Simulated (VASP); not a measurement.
# LaIn (Pm-3m) in VASP: a series of runs

One crystal, LaIn, is run at these levels: PBEsol; tasks: single point.

All numbers are computed with VASP 6.6.1; they aren't measurements. Logs are shortened: lines on timing, memory, paths and dates and some standing lists are left out, and cuts for length are marked.

## (1) Starting point

It takes space group Pm-3m (No. 221, cubic). The conventional cell has a = 3.980 Å, b = 3.980 Å, c = 3.980 Å, α = 90.00°, β = 90.00°, γ = 90.00°. La (site symmetry m-3m) has 8 In at 3.45 Å as nearest neighbours. In (site symmetry m-3m) has 8 La at 3.45 Å as nearest neighbours.

The cell comes from a database or a generator and needn't be the stable form of this composition.

## (2) Single point, PBEsol

Contents of INCAR:

```
SYSTEM = LaIn
PREC = Accurate
ENCUT = 520
EDIFF = 1E-6
ISMEAR = 1
SIGMA = 0.1
LREAL = .FALSE.
LASPH = .TRUE.
NELM = 60
ALGO = Normal
ISIF = 2
LWAVE = .FALSE.
LCHARG = .FALSE.
GGA = PS
NBANDS = 19
```

Contents of KPOINTS:

```
Automatic mesh
0
G
  7 7 7
  0 0 0
```

Contents of POSCAR:

```
LaIn
1.0
    3.9802637035      0.0000000000      0.0000000000
    0.0000000000      3.9802637035      0.0000000000
    0.0000000000      0.0000000000      3.9802637035
La In
1 1
Direct
    0.5000000000      0.5000000000      0.5000000000
    0.0000000000      0.0000000000      0.0000000000
```

Potentials or basis: VASP PAW PBE potentials, release 64 (La, In_d).

On the command line:

```console
$ cat potpaw_PBE.64/La/POTCAR potpaw_PBE.64/In_d/POTCAR > POTCAR
$ mpirun -np 1 vasp_std > vasp.out
```

OUTCAR:

```text
SYSTEM = LaIn
   PREC = Accurate
   ENCUT = 520
   EDIFF = 1E-6
   ISMEAR = 1
   LREAL = .FALSE.
   LASPH = .TRUE.
   NELM = 60
   ISIF = 2
   GGA = PS

 ion  position               nearest neighbor table
   1  0.500  0.500  0.500-   2 3.45   2 3.45   2 3.45   2 3.45   2 3.45   2 3.45   2 3.45   2 3.45

   2  0.000  0.000  0.000-   1 3.45   1 3.45   1 3.45   1 3.45   1 3.45   1 3.45   1 3.45   1 3.45

  LATTYP: Found a simple cubic cell.
 ALAT       =     3.9802637035

  Lattice vectors:

 A1 = (   3.9802637035,   0.0000000000,   0.0000000000)
 A2 = (   0.0000000000,   3.9802637035,   0.0000000000)
 A3 = (   0.0000000000,   0.0000000000,   3.9802637035)

Analysis of symmetry for initial positions (statically):
=====================================================================
 Subroutine PRICEL returns:
 Original cell was already a primitive cell.

 Routine SETGRP: Setting up the symmetry group for a
 simple cubic supercell.

 Subroutine GETGRP returns: Found 48 space group operations
 (whereof 48 operations were pure point group operations)
 out of a pool of 48 trial point group operations.

The static configuration has the point symmetry O_h .

Analysis of symmetry for dynamics (positions and initial velocities):
=====================================================================
 Subroutine PRICEL returns:
 Original cell was already a primitive cell.

 Routine SETGRP: Setting up the symmetry group for a
 simple cubic supercell.

 Subroutine GETGRP returns: Found 48 space group operations
 (whereof 48 operations were pure point group operations)
 out of a pool of 48 trial point group operations.

The dynamic configuration has the point symmetry O_h .

 Subroutine INISYM returns: Found 48 space group operations
 (whereof 48 operations are pure point group operations),
 and found     1 'primitive' translations

----------------------------------------------------------------------------------------

                                     Primitive cell

  volume of cell :      63.0573

  direct lattice vectors                    reciprocal lattice vectors
     3.980263703  0.000000000  0.000000000     0.251239635  0.000000000  0.000000000
     0.000000000  3.980263703  0.000000000     0.000000000  0.251239635  0.000000000
     0.000000000  0.000000000  3.980263703     0.000000000  0.000000000  0.251239635

  length of vectors
     3.980263703  3.980263703  3.980263703     0.251239635  0.251239635  0.251239635

  position of ions in fractional coordinates (direct lattice)
     0.500000000  0.500000000  0.500000000
     0.000000000  0.000000000  0.000000000

  ion indices of the primitive-cell ions
   primitive index   ion index
                 1           1
                 2           2

----------------------------------------------------------------------------------------

 KPOINTS: Automatic mesh

Automatic generation of k-mesh.
 Grid dimensions read from file:
 generate k-points for:    7    7    7

 Generating k-lattice:

  Cartesian coordinates                     Fractional coordinates (reciprocal lattice)
     0.035891376  0.000000000  0.000000000     0.142857143  0.000000000  0.000000000
     0.000000000  0.035891376  0.000000000     0.000000000  0.142857143  0.000000000
     0.000000000  0.000000000  0.035891376     0.000000000  0.000000000  0.142857143

  Length of vectors
     0.035891376  0.035891376  0.035891376

  Shift w.r.t. Gamma in fractional coordinates (k-lattice)
     0.000000000  0.000000000  0.000000000

 Subroutine IBZKPT returns following result:
 ===========================================

 Found     20 irreducible k-points:

 Following reciprocal coordinates:
            Coordinates               Weight
  0.000000  0.000000  0.000000      1.000000
  0.142857  0.000000  0.000000      6.000000
  0.285714  0.000000  0.000000      6.000000
  0.428571  0.000000  0.000000      6.000000
  0.142857  0.142857  0.000000     12.000000
  0.285714  0.142857  0.000000     24.000000
[... 12 lines left out ...]
  0.428571  0.428571  0.285714     24.000000
  0.428571  0.428571  0.428571      8.000000
   k-points           NKPTS =     20   k-points in BZ     NKDIM =     20   number of bands    NBANDS=     19
   number of dos      NEDOS =    301   number of ions     NIONS =      2
   total plane-waves  NPLWV =  27000
   dimension x,y,z NGX =    30 NGY =   30 NGZ =   30
   dimension x,y,z NGXF=    60 NGYF=   60 NGZF=   60
   ions per type =               1   1
   NGX,Y,Z   is equivalent  to a cutoff of  12.53, 12.53, 12.53 a.u.
   NGXF,Y,Z  is equivalent  to a cutoff of  25.06, 25.06, 25.06 a.u.
 SYSTEM =  LaIn
   PREC   = accura    normal or accurate (medium, high low for compatibility)
   ISTART =      0    job   : 0-new  1-cont  2-samecut
   ICHARG =      2    charge: 1-file 2-atom 10-const
   ISPIN  =      1    spin polarized calculation?
   LNONCOLLINEAR =      F non collinear calculations
   LSORBIT =      F    spin-orbit coupling
   LASPH  =      T    aspherical Exc in radial PAW
   ENCUT  =  520.0 eV  38.22 Ry    6.18 a.u.   7.40  7.40  7.40*2*pi/ulx,y,z
   NELM   =     60;   NELMIN=  2; NELMDL= -5     # of ELM steps
   EDIFF  = 0.1E-05   stopping-criterion for ELM
   LREAL  =      F    real-space projection
   EDIFFG = 0.1E-04   stopping-criterion for IOM
   NSW    =      0    number of steps for IOM
   IBRION =     -1    ionic relax: 0-MD 1-quasi-New 2-CG
   NFREE  =      0    steps in history (QN), initial steepest desc. (CG)
   ISIF   =      2    stress and relaxation
   ISYM   =      2    0-nonsym 1-usesym 2-fastsym
   POTIM  = 0.5000    time-step for ionic-motion
   TEBEG  =    0.0;   TEEND  =   0.0 temperature during run
   PSTRESS=    0.0 pullay stress
   NELECT =      24.0000    total number of electrons
   NUPDOWN=      -1.0000    fix difference up-down
   EMIN   =  10.00;   EMAX   =-10.00  energy-range for DOS
   EFERMI =   0.00;   METHOD = LEGACY
   ISMEAR =     1;   SIGMA  =   0.10  broadening in eV -4-tet -1-fermi 0-gaus
   EFERMI_NEDOS =   21; number of points for ismear=-14 and -15
   IALGO  =     38    algorithm
   IMIX   =      4    mixing-type and parameters
     AMIX     =   0.40;   BMIX     =  1.00
     AMIX_MAG =   1.60;   BMIX_MAG =  1.00
  volume/ion in A,a.u.               =      31.53       212.77
  Fermi-wavevector in a.u.,A,eV,Ry     =   1.186406  2.241983 19.151011  1.407560
  Thomas-Fermi vector in A             =   2.322580
   LORBIT       =      0    0 simple, 1 ext, 2 COOP (PROOUT), +10 PAW based schemes
   GGA     = PS    functional components
   LHFCALC =     F    Hartree Fock is set to
   AEXX    =    0.0000 exact exchange contribution
   IVDW    =     0    specifies the selected vdW correction
   LEPSILON=     F    determine dielectric tensor
   LRPA    =     F    only Hartree local field effects (RPA)
 non-spin polarized calculation
 Methfessel and Paxton  Order N= 1 SIGMA  =   0.10
  energy-cutoff  :      520.00
  volume of cell :       63.06
 maximum number of plane-waves:      1743
 NGX is ok and might be reduce to    30
   NGX = 15   NGY = 15   NGZ = 15

 number of electron      24.0000012 magnetization

 Free energy of the ion-electron system (eV)
  ---------------------------------------------------
  ext. energy  EPLUGINS =         0.00000000
  ---------------------------------------------------
  free energy    TOTEN  =        -9.34232632 eV

  energy without entropy =       -9.34275861  energy(sigma->0) =       -9.34247042

 E-fermi :   7.5242     XC(G=0):  -9.9961

 val. band max:        7.4775052093   @ k =   0.4286   0.4286   0.2857
 cond. band min:       7.5544530595   @ k =   0.4286   0.0000   0.0000
 fundamental gap:      0.0769478502
 Fermi energy:         7.5242129994

 k-point     1 :       0.0000    0.0000    0.0000
  band No.  band energies     occupation
      1     -25.4228      2.00000
      2      -8.9123      2.00000
      3      -8.9123      2.00000
      4      -8.9123      2.00000
      5      -6.5356      2.00000
      6      -6.5356      2.00000
[... 11 lines left out ...]
     18       9.2846     -0.00000
     19       9.4659     -0.00000

 k-point     2 :       0.1429    0.0000    0.0000
  band No.  band energies     occupation
      1     -25.4164      2.00000
      2      -9.0171      2.00000
      3      -8.9096      2.00000
      4      -8.9096      2.00000
      5      -6.5341      2.00000
      6      -6.5170      2.00000
[... 11 lines left out ...]
     18       9.2914     -0.00000
     19       9.4581     -0.00000

 k-point     3 :       0.2857    0.0000    0.0000
  band No.  band energies     occupation
      1     -25.4020      2.00000
      2      -9.2408      2.00000
      3      -8.9035      2.00000
      4      -8.9035      2.00000
      5      -6.5307      2.00000
      6      -6.4962      2.00000
[... 11 lines left out ...]
     18       9.3133     -0.00000
     19       9.4411     -0.00000

 k-point     4 :       0.4286    0.0000    0.0000
  band No.  band energies     occupation
      1     -25.3904      2.00000
      2      -9.4100      2.00000
      3      -8.8988      2.00000
      4      -8.8988      2.00000
      5      -6.5279      2.00000
      6      -6.4948      2.00000
[... 11 lines left out ...]
     18       9.3337     -0.00000
     19       9.4300     -0.00000

 k-point     5 :       0.1429    0.1429    0.0000
  band No.  band energies     occupation
      1     -25.4101      2.00000
      2      -9.0246      2.00000
      3      -8.9959      2.00000
      4      -8.9046      2.00000
      5      -6.5252      2.00000
      6      -6.5079      2.00000
[... 11 lines left out ...]
     18       9.3098     -0.00000
     19       9.4497     -0.00000
[... 246 lines left out ...]
      2      -9.1634      2.00000
      3      -9.1621      2.00000
      4      -9.1621      2.00000
      5      -6.5280      2.00000
      6      -6.4836      2.00000
[... 11 lines left out ...]
     18       9.4993     -0.00000
     19       9.4993     -0.00000

 k-point    18 :       0.4286    0.2857    0.2857
  band No.  band energies     occupation
      1     -25.3513      2.00000
      2      -9.3148      2.00000
      3      -9.1560      2.00000
      4      -9.1338      2.00000
      5      -6.5277      2.00000
      6      -6.4924      2.00000
[... 11 lines left out ...]
     18       9.4882     -0.00000
     19       9.5411      0.00000

 k-point    19 :       0.4286    0.4286    0.2857
  band No.  band energies     occupation
      1     -25.3404      2.00000
      2      -9.2975      2.00000
      3      -9.2970      2.00000
      4      -9.1322      2.00000
      5      -6.5050      2.00000
      6      -6.4799      2.00000
[... 11 lines left out ...]
     18       9.5037     -0.00000
     19       9.5352      0.00000

 k-point    20 :       0.4286    0.4286    0.4286
  band No.  band energies     occupation
      1     -25.3296      2.00000
      2      -9.2917      2.00000
      3      -9.2917      2.00000
      4      -9.2859      2.00000
      5      -6.4717      2.00000
      6      -6.4534      2.00000
[... 11 lines left out ...]
     18       9.5173     -0.00000
     19       9.5173     -0.00000

------------------------ aborting loop because EDIFF is reached ----------------------------------------

  FORCE on cell =-STRESS in cart. coord.  units (eV):
  Direction    XX          YY          ZZ          XY          YZ          ZX
  --------------------------------------------------------------------------------------
  -------------------------------------------------------------------------------------
  Total       -1.1991073     -1.1991073     -1.1991073     -0.0000000      0.0000000     -0.0000000
  in kB      -30.4672393    -30.4672393    -30.4672393     -0.0000000      0.0000000     -0.0000000
  external PRESSURE =     -30.4672393 kB  Pullay stress =       0.0000000 kB

 VOLUME and BASIS-vectors are now :
 -----------------------------------------------------------------------------
  energy-cutoff  :      520.00
  volume of cell :       63.06
      direct lattice vectors                 reciprocal lattice vectors
     3.980263703  0.000000000  0.000000000     0.251239635  0.000000000  0.000000000
     0.000000000  3.980263703  0.000000000     0.000000000  0.251239635  0.000000000
     0.000000000  0.000000000  3.980263703     0.000000000  0.000000000  0.251239635

 POSITION                                       TOTAL-FORCE (eV/Angst)
 -----------------------------------------------------------------------------------
      1.99013      1.99013      1.99013         0.000000      0.000000      0.000000
      0.00000      0.00000      0.00000         0.000000      0.000000      0.000000
 -----------------------------------------------------------------------------------
    total drift:                                0.000000     -0.000000     -0.000000

  FREE ENERGIE OF THE ION-ELECTRON SYSTEM (eV)
  ---------------------------------------------------
  free  energy   TOTEN  =        -9.3423263234 eV

  energy  without entropy=       -9.3427586059  energy(sigma->0) =       -9.34247042
```

Wall time 36 s (1 thread of Intel Xeon Platinum 8375C at 2.90GHz (Ice Lake), shared host); peak memory 0.19 GiB.

Results:

* Free energy: -9.3423 eV
* Pressure: -3.0 GPa
* Band gap on the k mesh: none (metal or under the smearing width)

Caveat: the PAW data sets were made with another functional, which shifts forces and pressure a little. Spin-orbit coupling is left out, which matters for the levels of La.

## (3) Single point, PBEsol

This run uses another cell than the first one, of 32.15 Å³/atom, 1.020 times its volume.

Contents of INCAR:

```
SYSTEM = LaIn
ALGO = Normal ; EDIFF = 1E-6
ENCUT = 520 ; GGA = PS
ISIF = 2 ; ISMEAR = 1
LASPH = .TRUE. ; LCHARG = .FALSE.
LREAL = .FALSE. ; LWAVE = .FALSE.
NBANDS = 19 ; NELM = 80
PREC = Accurate ; SIGMA = 0.1
```

Contents of KPOINTS:

```
k-points
0
G
  7 7 7
  0 0 0
```

Contents of POSCAR:

```
LaIn
1.0
    4.0061102960      0.0000000000      0.0000000000
    0.0000000000      4.0061102960      0.0000000000
    0.0000000000      0.0000000000      4.0061102960
La In
1 1
Direct
    0.5000000000      0.5000000000      0.5000000000
    0.0000000000      0.0000000000      0.0000000000
```

Potentials or basis: VASP PAW PBE potentials, release 64 (La, In_d).

On the command line:

```console
$ cat potpaw_PBE.64/La/POTCAR potpaw_PBE.64/In_d/POTCAR > POTCAR
$ mpirun -np 1 vasp_std > vasp.out
```

Wall time 36 s (1 thread of Intel Xeon Platinum 8375C at 2.90GHz (Ice Lake), shared host); peak memory 0.19 GiB.

Results (log left out):

* Free energy: -9.3159 eV
* Pressure: -3.8 GPa
* Band gap on the k mesh: none (metal or under the smearing width)

Levels at points of the mesh, in eV from the Fermi level:
```tsv
k point	band 8	band 9	band 10	band 11	band 12	band 13	band 14	band 15	band 16	band 17
(0.00, 0.00, 0.00)	-14.01	-14.01	-6.81	-0.39	-0.39	1.41	1.41	1.41	1.71	1.71
```

Caveat: the PAW data sets were made with another functional, which shifts forces and pressure a little. The run has no spin-orbit coupling, so splittings on La are missing.

## (4) Single point, PBEsol

This run uses another cell than the first one, of 32.77 Å³/atom, 1.039 times its volume.

Contents of INCAR:

```
  PREC = Accurate
  ENCUT = 520
  EDIFF = 1E-6
  ISMEAR = 1
  SIGMA = 0.1
  LREAL = F
  LASPH = T
  NELM = 100
  ALGO = Normal
  ISIF = 2
  LWAVE = F
  LCHARG = F
  GGA = PS
  NBANDS = 19
```

Contents of KPOINTS:

```
Automatic mesh
0
Gamma
  7 7 7
```

Contents of POSCAR:

```
LaIn
1.0
    4.0316276100      0.0000000000      0.0000000000
    0.0000000000      4.0316276100      0.0000000000
    0.0000000000      0.0000000000      4.0316276100
La In
1 1
Direct
    0.5000000000      0.5000000000      0.5000000000
    0.0000000000      0.0000000000      0.0000000000
```

On the command line:

```console
$ cat potpaw_PBE.64/La/POTCAR potpaw_PBE.64/In_d/POTCAR > POTCAR
$ mpirun -np 1 vasp_std > vasp.out
```

Wall time 36 s (1 thread of Intel Xeon Platinum 8375C at 2.90GHz (Ice Lake), shared host); peak memory 0.19 GiB.

Results (log left out):

```yaml
Free_energy: -9.2839 eV
Pressure: -4.5 GPa
Band_gap_on_the_k_mesh: none (metal or under the smearing width)
```

Levels at points of the mesh, in eV from the Fermi level:
| k point | band 8 | band 9 | band 10 | band 11 | band 12 | band 13 | band 14 | band 15 | band 16 | band 17 |
| --- | --- | --- | --- | --- | --- | --- | --- | --- | --- | --- |
| (0.00, 0.00, 0.00) | -14.00 | -14.00 | -6.75 | -0.37 | -0.37 | 1.37 | 1.37 | 1.37 | 1.67 | 1.67 |

Caveat: the PAW data sets were made with another functional, which shifts forces and pressure a little.

## (5) Summary

```tsv
cell	gap on the mesh (eV)	pressure (GPa)
Pm-3m, 31.53 Å³/atom	none	-3.0
Pm-3m, 32.15 Å³/atom	none	-3.8
Pm-3m, 32.77 Å³/atom	none	-4.5
```

Alike in all rows: task single point; level PBEsol; potentials or basis VASP PAW PBE potentials, release 64 (La, In_d); no spin polarisation; k mesh 7 × 7 × 7; cutoff (eV) 520; smearing methfessel-paxton 0.1 eV.

Every run on the cell as given and a fine mesh finds a metal.

Caveats: the PAW data sets were made with another functional, which shifts forces and pressure a little.

Absolute energies hang on the potentials; compare differences alone.
